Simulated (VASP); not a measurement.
# CaSi15C16 (a cell with a defect) in VASP: single point with PBE

Aim: the single point of CaSi15C16 (a cell with a defect) with PBE.

Everything below comes from runs of VASP 6.6.1. Logs are shortened: lines on timing, memory, paths and dates and some standing lists are left out, and cuts for length are marked.

## (1) The cell of the first run

The cell holds a defect, 32 atoms: a = 6.188 Å, b = 6.188 Å, c = 10.129 Å, α = 90.00°, β = 90.00°, γ = 120.00°.

## (2) Single point, PBE

Contents of INCAR:

```
PREC     = Accurate       # precision mode
ENCUT    = 520            # plane-wave cutoff, eV
EDIFF    = 1E-6           # SCF threshold, eV
ISMEAR   = -1             # smearing method
SIGMA    = 0.01           # smearing width, eV
LREAL    = Auto         
LASPH    = T              # aspherical terms in the spheres
NELM     = 120            # most SCF steps
ALGO     = Normal         # electronic algorithm
ISIF     = 2              # what is computed and relaxed
LWAVE    = F              # write WAVECAR
LCHARG   = F              # write CHGCAR
GGA      = PE             # functional
NELECT   = 132.0        
NBANDS   = 89             # bands
GGA_COMPAT= F
```

Contents of KPOINTS:

```
regular mesh
0
Gamma
  1 1 1
```

Contents of POSCAR:

```
CaSi15C16
1.0
    6.1879230256      0.0000000581      0.0000000000
   -3.0939615631      5.3588985078      0.0000000000
    0.0000000000      0.0000000000     10.1287833594
Si Ca C
15 1 16
Direct
    0.3337297851      0.1670679340      0.9348725559
   -0.0147075288     -0.0348656944      0.7012860256
    0.0074739970      0.0187448505      0.1830412579
    0.3375386765      0.6683484482      0.9382421930
    0.1920880666      0.8369640404      0.4148139862
    0.0021215880      0.5060536981      0.7013850262
    0.0067320141      0.5009777720      0.1844723884
    0.8399067832      0.1679897023      0.9346391114
    0.6734373199      0.3507600944      0.4271698121
    0.5028923970      0.0007005823      0.6858914433
    0.5063742432      0.0142025254      0.1767405094
    0.8344330719      0.6626405367      0.9497990660
    0.6322051830      0.8300666062      0.4150336071
    0.5107818938      0.5052226801      0.7006696641
    0.4909167200      0.4989092789      0.1835900228
    0.1427178782      0.3016368966      0.4769234430
    0.3304004748      0.1613404384      0.7424158229
    0.1685619696      0.3427124575      0.2496902933
   -0.0936844437     -0.1914281310      0.5238416210
    0.0029432124      0.0022305187     -0.0020699449
    0.3391696981      0.6683825292      0.7482805200
    0.1708329830      0.8447090683      0.2376513337
   -0.0195121101      0.5778706959      0.5169310376
    0.0049944887      0.4994000276     -0.0005261806
    0.8394018359      0.1609365641      0.7408626557
    0.6707564068      0.3451422914      0.2448884706
    0.5125247176      0.0259057956      0.4978160449
    0.5051404306      0.0057349408     -0.0074593635
    0.8288727953      0.6493257466      0.7697735138
    0.6658091643      0.8409582142      0.2382310717
    0.5984269870      0.5755784943      0.5168492605
    0.4981027954      0.4980926999     -0.0009359527
```

Potentials or basis: VASP PAW PBE potentials, release 64 (Si, Ca_sv, C).

Launch:

```bash
cat potpaw_PBE.64/Si/POTCAR potpaw_PBE.64/Ca_sv/POTCAR potpaw_PBE.64/C/POTCAR > POTCAR
mpirun -np 1 vasp_gam > vasp.out
```

OUTCAR:

```text
PREC = Accurate
   ENCUT = 520
   EDIFF = 1E-6
   ISMEAR = -1
   LREAL = Auto
   LASPH = T
   NELM = 120
   ISIF = 2
   GGA = PE
   NELECT = 132.0

 ion  position               nearest neighbor table
   1  0.334  0.167  0.935-  28 1.88  20 1.88  32 1.89  17 1.95  14 2.99  11 3.01   2 3.02   8 3.06
                             3 3.06  15 3.08  12 3.09   4 3.09  10 3.10   4 3.10  12 3.11   8 3.13
   2  0.985  0.965  0.701-  29 1.83  25 1.88  17 1.90  19 1.98  14 2.89   6 2.89  16 2.90  12 2.99
                             8 3.02   1 3.02  10 3.10  10 3.10
   3  0.007  0.019  0.183-  18 1.86  20 1.88  22 1.89  30 1.91  15 2.98   7 2.99   8 3.04  12 3.04
                             5 3.06   1 3.06  11 3.09  13 3.09  11 3.10
   4  0.338  0.668  0.938-  32 1.88  24 1.89  28 1.89  21 1.92   6 3.00  14 3.01  15 3.03  11 3.04
                             7 3.06   8 3.09   1 3.09  12 3.09  12 3.10   1 3.10   8 3.10  10 3.12
   5  0.192  0.837  0.415-  22 1.80  23 1.80  27 1.92  19 2.02  13 2.75  11 2.94   7 2.95   3 3.06
                             9 3.09  16 3.10   9 3.12
   6  0.002  0.506  0.701-  29 1.83  21 1.87  25 1.89  23 1.94   2 2.89  16 2.94   8 2.98   4 3.00
                            14 3.04  12 3.06  10 3.08  10 3.11
   7  0.007  0.501  0.184-  18 1.84  24 1.87  26 1.90  22 1.92   5 2.95  12 2.98   3 2.99  15 3.00
                             9 3.04  11 3.06   4 3.06   8 3.10  11 3.14
   8  0.840  0.168  0.935-  20 1.87  28 1.89  24 1.89  25 1.96   6 2.98   2 3.02  11 3.04   3 3.04
                             1 3.06  12 3.08   4 3.09   7 3.10  10 3.10   4 3.10  12 3.11   1 3.13
   9  0.673  0.351  0.427-  26 1.85  27 1.88  31 1.90  23 1.93  15 3.04   7 3.04   5 3.09  13 3.10
[... 17 lines left out ...]
  19  0.906  0.809  0.524-  23 1.71  31 1.72   2 1.98   5 2.02  13 2.08
  20  0.003  0.002  0.998-   8 1.87   3 1.88  12 1.88   1 1.88
  21  0.339  0.668  0.748-  14 1.86   6 1.87  10 1.89   4 1.92
  22  0.171  0.845  0.238-   5 1.80   3 1.89  11 1.90   7 1.92
  23  0.980  0.578  0.517-  19 1.71   5 1.80   9 1.93   6 1.94  16 2.41
  24  0.005  0.499  0.999-  12 1.86   7 1.87   4 1.89   8 1.89
  25  0.839  0.161  0.741-   2 1.88  10 1.89   6 1.89   8 1.96
  26  0.671  0.345  0.245-   9 1.85  15 1.89  11 1.90   7 1.90
  27  0.513  0.026  0.498-   9 1.88  13 1.90  10 1.91   5 1.92
  28  0.505  0.006  0.993-  11 1.87   1 1.88   8 1.89   4 1.89
  29  0.829  0.649  0.770-  12 1.82   2 1.83   6 1.83  14 1.85
  30  0.666  0.841  0.238-  13 1.80  11 1.89   3 1.91  15 1.91
  31  0.598  0.576  0.517-  19 1.72  13 1.80   9 1.90  14 1.93  16 2.49
  32  0.498  0.498  0.999-  15 1.87  12 1.87   4 1.88   1 1.89

  LATTYP: Found a hexagonal cell.
 ALAT       =     6.1879230256
 C/A-ratio  =     1.6368631797

  Lattice vectors:

 A1 = (   6.1879230256,   0.0000000581,   0.0000000000)
 A2 = (  -3.0939615631,   5.3588985078,   0.0000000000)
 A3 = (   0.0000000000,   0.0000000000,  10.1287833594)

Analysis of symmetry for initial positions (statically):
[... 175 lines left out ...]
   EFERMI =   0.00;   METHOD = LEGACY
   ISMEAR =    -1;   SIGMA  =   0.01  broadening in eV -4-tet -1-fermi 0-gaus
   EFERMI_NEDOS =   21; number of points for ismear=-14 and -15
   IALGO  =     38    algorithm
   IMIX   =      4    mixing-type and parameters
     AMIX     =   0.40;   BMIX     =  1.00
     AMIX_MAG =   1.60;   BMIX_MAG =  1.00
  volume/ion in A,a.u.               =      10.50        70.83
  Fermi-wavevector in a.u.,A,eV,Ry     =   1.199150  2.266065 19.564648  1.437961
  Thomas-Fermi vector in A             =   2.335020
   LORBIT       =      0    0 simple, 1 ext, 2 COOP (PROOUT), +10 PAW based schemes
   GGA     = PE    functional components
   LHFCALC =     F    Hartree Fock is set to
   AEXX    =    0.0000 exact exchange contribution
   IVDW    =     0    specifies the selected vdW correction
   LEPSILON=     F    determine dielectric tensor
   LRPA    =     F    only Hartree local field effects (RPA)
 non-spin polarized calculation
  energy-cutoff  :      520.00
  volume of cell :      335.88
 maximum number of plane-waves:      4519
 NGX is ok and might be reduce to    48
   NGX = 23   NGY = 23   NGZ = 37

 number of electron     132.0000000 magnetization

 Free energy of the ion-electron system (eV)
  ---------------------------------------------------
  ext. energy  EPLUGINS =         0.00000000
  ---------------------------------------------------
  free energy    TOTEN  =      -232.86095008 eV

  energy without entropy =     -232.86095008  energy(sigma->0) =     -232.86095008

 E-fermi :   8.5812     XC(G=0): -11.1993

 val. band max:        8.2945080876   @ k =   0.0000   0.0000   0.0000
 cond. band min:       9.5046064010   @ k =   0.0000   0.0000   0.0000
 fundamental gap:      1.2100983134
 Fermi energy:         8.5811827718

 k-point     1 :       0.0000    0.0000    0.0000
  band No.  band energies     occupation
      1     -31.9344      2.00000
      2     -13.1891      2.00000
      3     -13.1282      2.00000
      4     -12.9614      2.00000
      5      -8.1707      2.00000
      6      -6.5924      2.00000
[... 70 lines left out ...]
     77      11.9454      0.00000
     78      12.2174      0.00000
 [bands above 78 left out]

------------------------ aborting loop because EDIFF is reached ----------------------------------------

  FORCE on cell =-STRESS in cart. coord.  units (eV):
  Direction    XX          YY          ZZ          XY          YZ          ZX
  --------------------------------------------------------------------------------------
  -------------------------------------------------------------------------------------
  Total        1.5979712     -5.1817963    -12.5179135     -1.5909594     -4.5972910      0.3277820
  in kB        7.6225769    -24.7179925    -59.7124387     -7.5891295    -21.9298096      1.5635725
  external PRESSURE =     -25.6026181 kB  Pullay stress =       0.0000000 kB

 VOLUME and BASIS-vectors are now :
 -----------------------------------------------------------------------------
  energy-cutoff  :      520.00
  volume of cell :      335.88
      direct lattice vectors                 reciprocal lattice vectors
     6.187923026  0.000000058  0.000000000     0.161605112  0.093302757  0.000000000
    -3.093961563  5.358898508  0.000000000    -0.000000002  0.186605511  0.000000000
     0.000000000  0.000000000 10.128783359     0.000000000  0.000000000  0.098728541

 POSITION                                       TOTAL-FORCE (eV/Angst)
 -----------------------------------------------------------------------------------
      1.54819      0.89530      9.46912        -0.068606      0.107792      0.633966
      3.11083      5.17206      7.10317         0.209431      0.654100      0.635473
     -0.01175      0.10045      1.85399        -0.051647      0.468594      0.549621
      0.02082      3.58161      9.50325        -0.106185     -0.002954      0.443251
     -1.40091      4.48521      4.20156        -0.116107     -0.143458      0.277043
     -1.55258      2.71189      7.10418         0.431577     -0.240829      0.419883
[... 24 lines left out ...]
      1.92220      3.08447      5.23505         0.312988      0.767342     -0.590573
      1.54114      2.66923     10.11930         0.055557      0.061158     -0.197114
 -----------------------------------------------------------------------------------
    total drift:                               -0.035357      0.008462     -0.009075

  FREE ENERGIE OF THE ION-ELECTRON SYSTEM (eV)
  ---------------------------------------------------
  free  energy   TOTEN  =      -232.8609500813 eV

  energy  without entropy=     -232.8609500813  energy(sigma->0) =     -232.86095008
```

OSZICAR:

```text
N       E                     dE             d eps       ncg     rms          rms(c)
DAV:   1     0.972103539749E+03    0.97210E+03   -0.69034E+04   178   0.144E+03
DAV:   2    -0.137888783709E+03   -0.11100E+04   -0.10303E+04   251   0.308E+02
DAV:   3    -0.260352767547E+03   -0.12246E+03   -0.12032E+03   228   0.968E+01
DAV:   4    -0.265101709604E+03   -0.47489E+01   -0.47239E+01   228   0.195E+01
DAV:   5    -0.265326268417E+03   -0.22456E+00   -0.22428E+00   276   0.389E+00    0.361E+01
DAV:   6    -0.233822389929E+03    0.31504E+02   -0.10388E+02   196   0.241E+01    0.158E+01
DAV:   7    -0.232962768797E+03    0.85962E+00   -0.11400E+01   228   0.865E+00    0.722E+00
DAV:   8    -0.232868309291E+03    0.94460E-01   -0.12331E+00   220   0.307E+00    0.245E+00
DAV:   9    -0.232855257097E+03    0.13052E-01   -0.22997E-01   220   0.146E+00    0.516E-01
DAV:  10    -0.232859123633E+03   -0.38665E-02   -0.29002E-02   220   0.508E-01    0.327E-01
DAV:  11    -0.232860508287E+03   -0.13847E-02   -0.27136E-03   244   0.180E-01    0.137E-01
DAV:  12    -0.232860899321E+03   -0.39103E-03   -0.57757E-04   204   0.850E-02    0.379E-02
DAV:  13    -0.232860943484E+03   -0.44163E-04   -0.10977E-04   228   0.354E-02    0.169E-02
DAV:  14    -0.232860947821E+03   -0.43370E-05   -0.13455E-05   236   0.121E-02    0.693E-03
DAV:  15    -0.232860949630E+03   -0.18094E-05   -0.33088E-06   172   0.627E-03    0.276E-03
DAV:  16    -0.232860950081E+03   -0.45088E-06   -0.62770E-07   116   0.256E-03
   1 F= -.23286095E+03 E0= -.23286095E+03  d E =-.212842E-12
```

Run time: 81 s. Hardware: 1 thread of Intel Xeon 8481C, shared host; peak memory 0.41 GiB.

What came out:

* Free energy: -232.8610 eV
* Largest force: 1.845 eV/Å

Forces in eV/Å, atoms in the order of the input:
```
Si  -0.069  0.108  0.634
Si   0.209  0.654  0.635
Si  -0.052  0.469  0.550
Si  -0.106 -0.003  0.443
Si  -0.116 -0.143  0.277
Si   0.432 -0.241  0.420
Si   0.254 -0.021  0.349
Si  -0.125  0.072  0.645
Si   0.234  0.789  0.296
Si   0.129 -0.211  0.841
Si  -0.114 -0.100  0.478
Si  -0.131  0.073  0.207
Si   0.428 -0.054  0.228
Si  -0.282 -0.256  0.591
Si  -0.413 -0.032  0.477
Ca  -0.033  0.178  0.923
C   -0.453 -0.061 -0.832
C    0.190 -0.468 -1.775
C   -0.105 -1.087 -0.356
C    0.003 -0.165 -0.290
C   -0.229  0.110 -0.414
C    0.505 -0.070 -0.141
C   -0.480  0.560 -0.568
C    0.079  0.015 -0.215
C    0.010  0.105 -0.738
C    0.137 -0.226 -0.110
C   -0.012 -0.767 -1.163
C    0.097  0.006 -0.732
C   -0.148 -0.079  0.232
C   -0.209  0.019 -0.104
C    0.313  0.767 -0.591
C    0.056  0.061 -0.197
```

Caveat: the k points lie up to 1.17 Å⁻¹ apart, too coarse for converged energies, forces and pressures; the cell carries a net charge on a neutralising background, which shifts energy and pressure; the cell is charged against a uniform background, so pressure and absolute levels hang on convention.
